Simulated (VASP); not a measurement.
# CsGeBr3 (R3m) in VASP: notebook, part 3 of 3

VASP 6.6.1. The steps go on from the part before.

## (5) Dielectric tensor, PBEsol

This run uses another cell than the first one, of 33.47 Å³/atom, 1.071 times its volume.

Input file INCAR:

```
PREC = Accurate ; ENCUT = 600
EDIFF = 1E-8 ; ISMEAR = 0
SIGMA = 0.03 ; LREAL = False
LASPH = True ; NELM = 80
ALGO = Normal ; ISIF = 2
LWAVE = False ; LCHARG = False
GGA = PS ; LEPSILON = True
KPAR = 2
```

Input file KPOINTS:

```
regular mesh
0
Gamma
  6 6 6
```

Input file POSCAR:

```
CsGeBr3                                 
1.0
    3.8798567727      2.2400363522      3.2089962673
   -3.8798567727      2.2400363522      3.2089962673
   -0.0000000000     -4.4800727042      3.2089962673
  Cs              Ge              Br            
     1     1     3
Direct
     0.0031991651572075    0.0031991651572075    0.0031991651572075
     0.4873559179788394    0.4873559179788394    0.4873559179788393
     0.0155288664692420    0.5059580251973558    0.5059580251973558
     0.5059580251973558    0.5059580251973558    0.0155288664692420
     0.5059580251973558    0.0155288664692420    0.5059580251973558
```

Potentials or basis: VASP PAW PBE potentials, release 64 (Cs_sv, Ge_d, Br).

The run is started by

```bash
$ cat potpaw_PBE.64/Cs_sv/POTCAR potpaw_PBE.64/Ge_d/POTCAR potpaw_PBE.64/Br/POTCAR > POTCAR
$ mpirun -np 2 vasp_std > vasp.out
```

OUTCAR:

```text
PREC = Accurate
   ENCUT = 600
   EDIFF = 1E-8
   ISMEAR = 0
   LREAL = False
   LASPH = True
   NELM = 80
   ISIF = 2
   GGA = PS
   LEPSILON = True

 ion  position               nearest neighbor table
   1  0.003  0.003  0.003-
   2  0.487  0.487  0.487-   4 2.60   3 2.60   5 2.60
   3  0.016  0.506  0.506-   2 2.60
   4  0.506  0.506  0.016-   2 2.60
   5  0.506  0.016  0.506-   2 2.60

  LATTYP: Found a trigonal (rhomboedric) cell.
 ALAT       =     5.5107811134
 COS(alpha) =     0.0086316257

  Lattice vectors:

 A1 = (   3.8798567727,   2.2400363522,   3.2089962673)
 A2 = (  -3.8798567727,   2.2400363522,   3.2089962673)
 A3 = (   0.0000000000,  -4.4800727042,   3.2089962673)

Analysis of symmetry for initial positions (statically):
=====================================================================
 Subroutine PRICEL returns:
 Original cell was already a primitive cell.

 Routine SETGRP: Setting up the symmetry group for a
 trigonal (rhombohedral) supercell.

 Subroutine GETGRP returns: Found  6 space group operations
 (whereof  6 operations were pure point group operations)
 out of a pool of 12 trial point group operations.

The static configuration has the point symmetry C_3v.

[... 932 lines left out ...]
 PIEZOELECTRIC TENSOR FIELD DIRECTION 3  (e Angst)
 -----------------------------------------------------------------------------
     1.76269  0.00000 -0.00000           ( -0.03128  0.00000 -0.00000)
     0.00000  1.76269 -0.00000           (  0.00000 -0.03128 -0.00000)
    -0.00000 -0.00000 -0.21514           (  0.00000 -0.00000 -0.01228)

 PIEZOELECTRIC TENSOR FIELD DIRECTION 3  (C/m^2)
 -----------------------------------------------------------------------------
     0.16877  0.00000 -0.00000
     0.00000  0.16877 -0.00000
    -0.00000 -0.00000 -0.02060

 MACROSCOPIC STATIC DIELECTRIC TENSOR (including local field effects in DFT)
 ------------------------------------------------------
          10.727944     0.000000     0.000000
           0.000000    10.727944     0.000000
           0.000000     0.000000    12.067585
 ------------------------------------------------------

 PIEZOELECTRIC TENSOR (including local field effects)  for field in x, y, z        (e  Angst)
          XX          YY          ZZ          XY          YZ          ZX
  --------------------------------------------------------------------------------
  x     0.00000     0.00000     0.00000     1.67097     0.00000     1.41268
  y     1.67097    -1.67097    -0.00000     0.00000     1.41268     0.00000
  z     1.76269     1.76269    -0.21514     0.00000    -0.00000     0.00000

 PIEZOELECTRIC TENSOR (including local field effects)  for field in x, y, z        (C/m^2)
          XX          YY          ZZ          XY          YZ          ZX
  --------------------------------------------------------------------------------
  x     0.00000     0.00000     0.00000     0.15999     0.00000     0.13526
  y     0.15999    -0.15999    -0.00000     0.00000     0.13526     0.00000
  z     0.16877     0.16877    -0.02060     0.00000    -0.00000     0.00000

 BORN EFFECTIVE CHARGES (including local field effects) (in |e|, cummulative output)
 ---------------------------------------------------------------------------------
 ion    1
    1     1.43729     0.00000     0.00000
    2     0.00000     1.43729     0.00000
    3     0.00000     0.00000     1.42688
 ion    2
    1     4.62021     0.00000     0.00000
    2     0.00000     4.62021     0.00000
    3     0.00000     0.00000     4.28570
 ion    3
    1    -2.91138    -1.54535    -2.13827
    2    -1.54535    -1.12696    -1.23453
    3    -2.22223    -1.28300    -1.90419
 ion    4
    1    -0.23476     0.00000    -0.00000
    2     0.00000    -3.80358     2.46907
    3     0.00000     2.56601    -1.90419
 ion    5
    1    -2.91138     1.54535     2.13827
    2     1.54535    -1.12696    -1.23453
    3     2.22223    -1.28300    -1.90419
```

OSZICAR:

```text
N       E                     dE             d eps       ncg     rms          rms(c)
[... 13 lines left out ...]
RMM:   9    -0.538109304909E+01   -0.58750E-03    0.54791E-05  3082   0.174E-02    0.194E-03
RMM:  10    -0.538117814581E+01   -0.85097E-04   -0.79920E-05  3616   0.618E-03    0.134E-03
RMM:  11    -0.538121632703E+01   -0.38181E-04   -0.35816E-05  3501   0.330E-03    0.337E-04
RMM:  12    -0.538121114313E+01    0.51839E-05   -0.14993E-05  3613   0.204E-03    0.134E-04
RMM:  13    -0.538120694607E+01    0.41971E-05   -0.11321E-05  3724   0.174E-03    0.521E-05
RMM:  14    -0.538120536627E+01    0.15798E-05   -0.15675E-05  3529   0.158E-03    0.233E-05
RMM:  15    -0.538120408966E+01    0.12766E-05   -0.11933E-05  3331   0.153E-03    0.130E-05
RMM:  16    -0.538120378146E+01    0.30820E-06   -0.12505E-05  3042   0.151E-03    0.475E-06
```

stdout:

```text
POSCAR found type information on POSCAR CsGeBr
 POSCAR found :  3 types and       5 ions
 scaLAPACK will be used
 -----------------------------------------------------------------------------
|                                                                             |
|                                                                             |
|     You enforced a specific xc type in the INCAR file but a different       |
[... 28 lines left out ...]
  Direction:   1
 dielectric tensor                  component  1 :    10.728     0.000    -0.001
 Linear response to external field, progress :
  Direction:   2
 dielectric tensor                  component  2 :     1.171    10.728     0.001
 Linear response to external field, progress :
  Direction:   3
 dielectric tensor                  component  3 :     0.819     3.580    12.068
 Born effective charges drift removed
```

Wall time 22 min (2 MPI ranks of Intel Xeon Platinum 8488C (Sapphire Rapids), shared host); peak memory 1.4 GiB.

Results:

```yaml
Band_gap_on_the_k_mesh: 0.56 eV, direct
Electronic_dielectric_tensor_diagonal: 10.73, 10.73, 12.07
Born_charges_mean_of_the_diagonal: Cs +1.43; Ge +4.51; Br -1.98 e
```

Electronic dielectric tensor:
```
10.73  0.00  0.00
 0.00 10.73  0.00
 0.00  0.00 12.07
```

Born effective charge tensors (e):
atom 1, Cs
```
1.44 0.00 0.00
0.00 1.44 0.00
0.00 0.00 1.43
```
atom 2, Ge
```
4.62 0.00 0.00
0.00 4.62 0.00
0.00 0.00 4.29
```
atom 3, Br
```
-2.91 -1.55 -2.14
-1.55 -1.13 -1.23
-2.22 -1.28 -1.90
```
atom 4, Br
```
-0.23  0.00  0.00
 0.00 -3.80  2.47
 0.00  2.57 -1.90
```
atom 5, Br
```
-2.91  1.55  2.14
 1.55 -1.13 -1.23
 2.22 -1.28 -1.90
```

Caveat: the gap is small at this level, which inflates the dielectric constant; the PAW data sets were made with another functional, which shifts forces and pressure a little; spin-orbit coupling is left out, which moves the levels of the heavy elements.

## (6) Overview

```tsv
task	level	potentials or basis	cell	k mesh	by perturbation theory	monkhorst-Pack mesh	gap on the mesh (eV)
phonons	LDA	VASP PAW LDA potentials, release 64 (Cs_sv, Ge_d, Br)	R3m, 31.26 Å³/atom	6 × 6 × 5	no	-	-
dielectric tensor	LDA	VASP PAW LDA potentials, release 64 (Cs_sv, Ge_d, Br)	R3m, 31.25 Å³/atom	6 × 6 × 6	-	no	0.11
phonons	PBEsol	VASP PAW PBE potentials, release 64 (Cs_sv, Ge_d, Br)	relaxed	6 × 6 × 5	no	-	-
dielectric tensor	PBEsol	VASP PAW PBE potentials, release 64 (Cs_sv, Ge_d, Br)	R3m, 33.47 Å³/atom	6 × 6 × 6	-	no	0.56
```

Alike in all rows: no spin polarisation; cutoff (eV) 600; smearing gaussian 0.03 eV.

Caveats: the gap is small at this level, which inflates the dielectric constant (some runs); spin-orbit coupling is left out, which moves the levels of the heavy elements (some runs); the PAW data sets were made with another functional, which shifts forces and pressure a little (some runs); some modes are imaginary (some runs).

Total energies depend on the potentials used, so only differences within one code and one set of settings carry meaning.
